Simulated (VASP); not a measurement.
# ZrZn (Pm-3m) in VASP: further runs

ZrZn is run at these levels: PBEsol+D3(BJ); tasks: single point, relaxation of cell and atoms.

Program: VASP 6.6.1. These are calculated values, not measurements. Logs are shortened: lines on timing, memory, paths and dates and some standing lists are left out, and cuts for length are marked.

## 1. The cell of the first run

Symmetry: Pm-3m, No. 221, cubic system. The conventional cell has a = 3.249 Å, b = 3.249 Å, c = 3.249 Å, α = 90.00°, β = 90.00°, γ = 90.00°. Within 3.7 Å of Zr (site symmetry m-3m) lie 8 Zn at 2.81 Å and 6 Zr at 3.25 Å. Within 3.7 Å of Zn (site symmetry m-3m) lie 8 Zr at 2.81 Å and 6 Zn at 3.25 Å.

## 2. Single point, PBEsol+D3(BJ), non-collinear spin, typed start

File INCAR:

```
SYSTEM = ZrZn
PREC = Accurate ; ENCUT = 520
EDIFF = 1E-7 ; ISMEAR = 1
SIGMA = 0.1 ; LREAL = .False.
LASPH = .True. ; NELM = 150
ALGO = Normal ; ISIF = 2
LWAVE = .False. ; LCHARG = .True.
LNONCOLLINEAR = .True. ; MAGMOM = 0.289 0.289 0.289 0 0 0
LORBIT = 11 ; LMAXMIX = 4
GGA = PS ; IVDW = 12
LVHAR = .True. ; NBANDS = 36
```

File KPOINTS:

```
Automatic mesh
0
Gamma
  6 6 6
  0 0 0
```

File POSCAR:

```
ZrZn
1.0
    3.2493011329      0.0000000000      0.0000000000
    0.0000000000      3.2493011329      0.0000000000
    0.0000000000      0.0000000000      3.2493011329
Zr Zn
1 1
Direct
    0.5000000000      0.5000000000      0.5000000000
    0.0000000000      0.0000000000      0.0000000000
```

Potentials or basis: VASP PAW PBE potentials, release 64 (Zr_sv, Zn).

The run is started by

```sh
> cat potpaw_PBE.64/Zr_sv/POTCAR potpaw_PBE.64/Zn/POTCAR > POTCAR
> mpirun -np 1 vasp_ncl > vasp.out
```

OUTCAR:

```text
SYSTEM = ZrZn
   PREC = Accurate
   ENCUT = 520
   EDIFF = 1E-7
   ISMEAR = 1
   LREAL = .False.
   LASPH = .True.
   NELM = 150
   ISIF = 2
   LNONCOLLINEAR = .True.
   LORBIT = 11
   GGA = PS
   IVDW = 12
 IVDW          = 12

 ion  position               nearest neighbor table
   1  0.500  0.500  0.500-   2 2.81   2 2.81   2 2.81   2 2.81   2 2.81   2 2.81   2 2.81   2 2.81

   2  0.000  0.000  0.000-   1 2.81   1 2.81   1 2.81   1 2.81   1 2.81   1 2.81   1 2.81   1 2.81

  LATTYP: Found a simple cubic cell.
 ALAT       =     3.2493011329

  Lattice vectors:

 A1 = (   3.2493011329,   0.0000000000,   0.0000000000)
 A2 = (   0.0000000000,   3.2493011329,   0.0000000000)
 A3 = (   0.0000000000,   0.0000000000,   3.2493011329)

Analysis of symmetry for initial positions (statically):
=====================================================================
 Subroutine PRICEL returns:
 Original cell was already a primitive cell.

 Routine SETGRP: Setting up the symmetry group for a
 simple cubic supercell.

 Subroutine GETGRP returns: Found 48 space group operations
 (whereof 48 operations were pure point group operations)
 out of a pool of 48 trial point group operations.

The static configuration has the point symmetry O_h .

Analysis of symmetry for dynamics (positions and initial velocities):
=====================================================================
 Subroutine PRICEL returns:
 Original cell was already a primitive cell.

 Routine SETGRP: Setting up the symmetry group for a
 simple cubic supercell.

 Subroutine GETGRP returns: Found 48 space group operations
 (whereof 48 operations were pure point group operations)
 out of a pool of 48 trial point group operations.

The dynamic configuration has the point symmetry O_h .

Analysis of structural, dynamic, and magnetic symmetry:
=====================================================================
 Subroutine PRICEL returns:
 Original cell was already a primitive cell.

 Routine SETGRP: Setting up the symmetry group for a
 simple cubic supercell.

 Subroutine GETGRP returns: Found  6 space group operations
 (whereof  6 operations were pure point group operations)
 out of a pool of 48 trial point group operations.

The overall configuration has the point symmetry S_6 .

 Subroutine INISYM returns: Found  6 space group operations
 (whereof  6 operations are pure point group operations),
 and found     1 'primitive' translations

----------------------------------------------------------------------------------------

                                     Primitive cell

  volume of cell :      34.3060

  direct lattice vectors                    reciprocal lattice vectors
     3.249301133  0.000000000  0.000000000     0.307758487  0.000000000  0.000000000
     0.000000000  3.249301133  0.000000000     0.000000000  0.307758487  0.000000000
     0.000000000  0.000000000  3.249301133     0.000000000  0.000000000  0.307758487

  length of vectors
     3.249301133  3.249301133  3.249301133     0.307758487  0.307758487  0.307758487

  position of ions in fractional coordinates (direct lattice)
     0.500000000  0.500000000  0.500000000
     0.000000000  0.000000000  0.000000000

  ion indices of the primitive-cell ions
   primitive index   ion index
                 1           1
                 2           2

----------------------------------------------------------------------------------------

 KPOINTS: Automatic mesh

Automatic generation of k-mesh.
 Grid dimensions read from file:
 generate k-points for:    6    6    6

 Generating k-lattice:

  Cartesian coordinates                     Fractional coordinates (reciprocal lattice)
     0.051293081  0.000000000  0.000000000     0.166666667  0.000000000  0.000000000
     0.000000000  0.051293081  0.000000000     0.000000000  0.166666667  0.000000000
     0.000000000  0.000000000  0.051293081     0.000000000  0.000000000  0.166666667

  Length of vectors
     0.051293081  0.051293081  0.051293081

  Shift w.r.t. Gamma in fractional coordinates (k-lattice)
     0.000000000  0.000000000  0.000000000

 Subroutine IBZKPT returns following result:
 ===========================================

 Found     40 irreducible k-points:

 Following reciprocal coordinates:
            Coordinates               Weight
  0.000000  0.000000  0.000000      1.000000
  0.166667  0.000000  0.000000      6.000000
  0.333333  0.000000  0.000000      6.000000
  0.500000  0.000000  0.000000      3.000000
  0.166667  0.166667  0.000000      6.000000
 -0.166667  0.166667  0.000000      6.000000
[... 16 lines left out ...]
 -0.166667  0.166667  0.333333      6.000000
  0.500000  0.166667  0.166667      6.000000
 [... further k-points ...]
   k-points           NKPTS =     40   k-points in BZ     NKDIM =     40   number of bands    NBANDS=     36
   number of dos      NEDOS =    301   number of ions     NIONS =      2
   total plane-waves  NPLWV =  13824
   dimension x,y,z NGX =    24 NGY =   24 NGZ =   24
   dimension x,y,z NGXF=    48 NGYF=   48 NGZF=   48
   ions per type =               1   1
   NGX,Y,Z   is equivalent  to a cutoff of  12.28, 12.28, 12.28 a.u.
   NGXF,Y,Z  is equivalent  to a cutoff of  24.56, 24.56, 24.56 a.u.
 SYSTEM =  ZrZn
   PREC   = accura    normal or accurate (medium, high low for compatibility)
   ISTART =      0    job   : 0-new  1-cont  2-samecut
   ICHARG =      2    charge: 1-file 2-atom 10-const
   ISPIN  =      1    spin polarized calculation?
   LNONCOLLINEAR =      T non collinear calculations
   LSORBIT =      F    spin-orbit coupling
   LASPH  =      T    aspherical Exc in radial PAW
   ENCUT  =  520.0 eV  38.22 Ry    6.18 a.u.   6.04  6.04  6.04*2*pi/ulx,y,z
   NELM   =    150;   NELMIN=  2; NELMDL= -5     # of ELM steps
   EDIFF  = 0.1E-06   stopping-criterion for ELM
   LREAL  =      F    real-space projection
   EDIFFG = 0.1E-05   stopping-criterion for IOM
   NSW    =      0    number of steps for IOM
   IBRION =     -1    ionic relax: 0-MD 1-quasi-New 2-CG
   NFREE  =      0    steps in history (QN), initial steepest desc. (CG)
   ISIF   =      2    stress and relaxation
   ISYM   =      2    0-nonsym 1-usesym 2-fastsym
   POTIM  = 0.5000    time-step for ionic-motion
   TEBEG  =    0.0;   TEEND  =   0.0 temperature during run
   PSTRESS=    0.0 pullay stress
   NELECT =      24.0000    total number of electrons
   NUPDOWN=      -1.0000    fix difference up-down
   EMIN   =  10.00;   EMAX   =-10.00  energy-range for DOS
   EFERMI =   0.00;   METHOD = LEGACY
   ISMEAR =     1;   SIGMA  =   0.10  broadening in eV -4-tet -1-fermi 0-gaus
   EFERMI_NEDOS =   21; number of points for ismear=-14 and -15
   IALGO  =     38    algorithm
   IMIX   =      4    mixing-type and parameters
     AMIX     =   0.40;   BMIX     =  1.00
     AMIX_MAG =   1.60;   BMIX_MAG =  1.00
  volume/ion in A,a.u.               =      17.15       115.75
  Fermi-wavevector in a.u.,A,eV,Ry     =   1.453300  2.746339 28.736606  2.112081
  Thomas-Fermi vector in A             =   2.570582
   LORBIT       =     11    0 simple, 1 ext, 2 COOP (PROOUT), +10 PAW based schemes
   GGA     = PS    functional components
   LHFCALC =     F    Hartree Fock is set to
   AEXX    =    0.0000 exact exchange contribution
   IVDW    =    12    specifies the selected vdW correction
   LEPSILON=     F    determine dielectric tensor
   LRPA    =     F    only Hartree local field effects (RPA)
 Methfessel and Paxton  Order N= 1 SIGMA  =   0.10
  energy-cutoff  :      520.00
  volume of cell :       34.31
 maximum number of plane-waves:      1904
   NGX = 13   NGY = 13   NGZ = 13

 number of electron      24.0000009 magnetization       0.0002860      0.0002860      0.0002860

 number of electron      24.0000009 magnetization      -0.0000044     -0.0000044     -0.0000044

 Free energy of the ion-electron system (eV)
  ---------------------------------------------------
  ext. energy  EPLUGINS =         0.00000000
  ---------------------------------------------------
  free energy    TOTEN  =       -11.24270207 eV

  energy without entropy =      -11.24218229  energy(sigma->0) =      -11.24252881

 E-fermi :   7.4601     XC(G=0): -11.9852

 val. band max:        7.4259858163   @ k =   0.5000   0.3333   0.0000
 cond. band min:       7.5566624739   @ k =   0.5000   0.1667   0.1667
 fundamental gap:      0.1306766577
 Fermi energy:         7.4600688583

 k-point     1 :       0.0000    0.0000    0.0000
  band No.  band energies     occupation
      1     -41.2037      1.00000
      2     -41.2037      1.00000
      3     -19.0710      1.00000
      4     -19.0710      1.00000
      5     -19.0710      1.00000
      6     -19.0710      1.00000
[... 28 lines left out ...]
     35      13.2230      0.00000
     36      13.2230      0.00000

 k-point     2 :       0.1667    0.0000    0.0000
  band No.  band energies     occupation
      1     -41.1929      1.00000
      2     -41.1929      1.00000
      3     -19.2032      1.00000
      4     -19.2032      1.00000
      5     -19.0602      1.00000
      6     -19.0602      1.00000
[... 28 lines left out ...]
     35      14.8832      0.00000
     36      14.8832      0.00000

 k-point     3 :       0.3333    0.0000    0.0000
  band No.  band energies     occupation
      1     -41.1713      1.00000
      2     -41.1713      1.00000
      3     -19.4586      1.00000
      4     -19.4586      1.00000
      5     -19.0384      1.00000
      6     -19.0384      1.00000
[... 28 lines left out ...]
     35      17.4083      0.00000
     36      17.4083      0.00000

 k-point     4 :       0.5000    0.0000    0.0000
  band No.  band energies     occupation
      1     -41.1604      1.00000
      2     -41.1604      1.00000
      3     -19.5821      1.00000
      4     -19.5821      1.00000
      5     -19.0274      1.00000
      6     -19.0274      1.00000
[... 28 lines left out ...]
     35      18.8955      0.00000
     36      18.8955      0.00000

 k-point     5 :       0.1667    0.1667    0.0000
  band No.  band energies     occupation
      1     -41.1823      1.00000
      2     -41.1823      1.00000
      3     -19.1983      1.00000
      4     -19.1983      1.00000
      5     -19.1812      1.00000
      6     -19.1812      1.00000
[... 655 lines left out ...]
 k-point    22 :      -0.3333    0.1667    0.1667
  band No.  band energies     occupation
      1     -41.1507      1.00000
      2     -41.1507      1.00000
      3     -19.4231      1.00000
      4     -19.4231      1.00000
      5     -19.1538      1.00000
      6     -19.1538      1.00000
[... 28 lines left out ...]
     35      16.6126      0.00000
     36      16.6126      0.00000

 k-point    23 :      -0.1667    0.1667    0.3333
  band No.  band energies     occupation
      1     -41.1507      1.00000
      2     -41.1507      1.00000
      3     -19.4231      1.00000
      4     -19.4231      1.00000
      5     -19.1538      1.00000
      6     -19.1538      1.00000
[... 28 lines left out ...]
     35      16.6126      0.00000
     36      16.6126      0.00000

 k-point    24 :       0.5000    0.1667    0.1667
  band No.  band energies     occupation
      1     -41.1401      1.00000
      2     -41.1401      1.00000
      3     -19.5421      1.00000
      4     -19.5421      1.00000
      5     -19.1394      1.00000
      6     -19.1394      1.00000
[... 28 lines left out ...]
     35      17.1747      0.00000
     36      17.1747      0.00000

 [... further k-points ...]

------------------------ aborting loop because EDIFF is reached ----------------------------------------

 Edisp (eV)   -1.05690

 E8    (eV) :    -0.7427

  FORCE on cell =-STRESS in cart. coord.  units (eV):
  Direction    XX          YY          ZZ          XY          YZ          ZX
  --------------------------------------------------------------------------------------
  -------------------------------------------------------------------------------------
  Total       0.06321     0.06321     0.06321     0.00000     0.00000     0.00000
  in kB       2.95190     2.95190     2.95190     0.00004     0.00004     0.00004
  external pressure =        2.95 kB  Pullay stress =        0.00 kB

 VOLUME and BASIS-vectors are now :
 -----------------------------------------------------------------------------
  energy-cutoff  :      520.00
  volume of cell :       34.31
      direct lattice vectors                 reciprocal lattice vectors
     3.249301133  0.000000000  0.000000000     0.307758487  0.000000000  0.000000000
     0.000000000  3.249301133  0.000000000     0.000000000  0.307758487  0.000000000
     0.000000000  0.000000000  3.249301133     0.000000000  0.000000000  0.307758487

 POSITION                                       TOTAL-FORCE (eV/Angst)
 -----------------------------------------------------------------------------------
      1.62465      1.62465      1.62465         0.000000      0.000000      0.000000
      0.00000      0.00000      0.00000         0.000000      0.000000      0.000000
 -----------------------------------------------------------------------------------
    total drift:                                0.000000     -0.000000     -0.000000

  FREE ENERGIE OF THE ION-ELECTRON SYSTEM (eV)
  ---------------------------------------------------
  free  energy   TOTEN  =       -12.2995989140 eV

  energy  without entropy=      -12.2990791328  energy(sigma->0) =      -12.29942565

 total charge

# of ion       s       p       d       tot
------------------------------------------
    1        2.192   5.982   1.673   9.847
    2        0.687   0.580   9.694  10.961
--------------------------------------------------
tot          2.880   6.562  11.367  20.809

 magnetization (x)

# of ion       s       p       d       tot
------------------------------------------
    1        0.000  -0.000  -0.000  -0.000
    2       -0.000  -0.000  -0.000  -0.000
--------------------------------------------------
tot          0.000  -0.000  -0.000  -0.000

 magnetization (y)

# of ion       s       p       d       tot
------------------------------------------
    1        0.000  -0.000  -0.000  -0.000
    2       -0.000  -0.000  -0.000  -0.000
--------------------------------------------------
tot          0.000  -0.000  -0.000  -0.000

 magnetization (z)

# of ion       s       p       d       tot
------------------------------------------
    1        0.000  -0.000  -0.000  -0.000
    2       -0.000  -0.000  -0.000  -0.000
--------------------------------------------------
tot          0.000  -0.000  -0.000  -0.000
```

Run time: 42 s. Hardware: 1 thread of Intel Xeon 6975P-C (Granite Rapids), shared host; peak memory 0.25 GiB.

Results:

| Property | Result |
| --- | --- |
| Free energy | -12.2996 eV |
| Pressure | 0.3 GPa |
| Band gap on the k mesh | zero (bands 24 and 25 overlap by 0.22 eV) |
| Net moment | 0.00 μB per cell |
| Valence electrons inside the program's atomic spheres | Zr 9.85; Zn 10.96 |
| Dispersion energy per atom | -0.528 eV |

Moments on the atoms (μB; x, y, z):
```
Zr  0.00 0.00 0.00
Zn  0.00 0.00 0.00
```

Caveat: the PAW data sets were made with another functional, which shifts forces and pressure a little.

(Part 1 of 2 ends here.)

The gap in the log of VASP goes by the Fermi energy; the results here count the filled bands.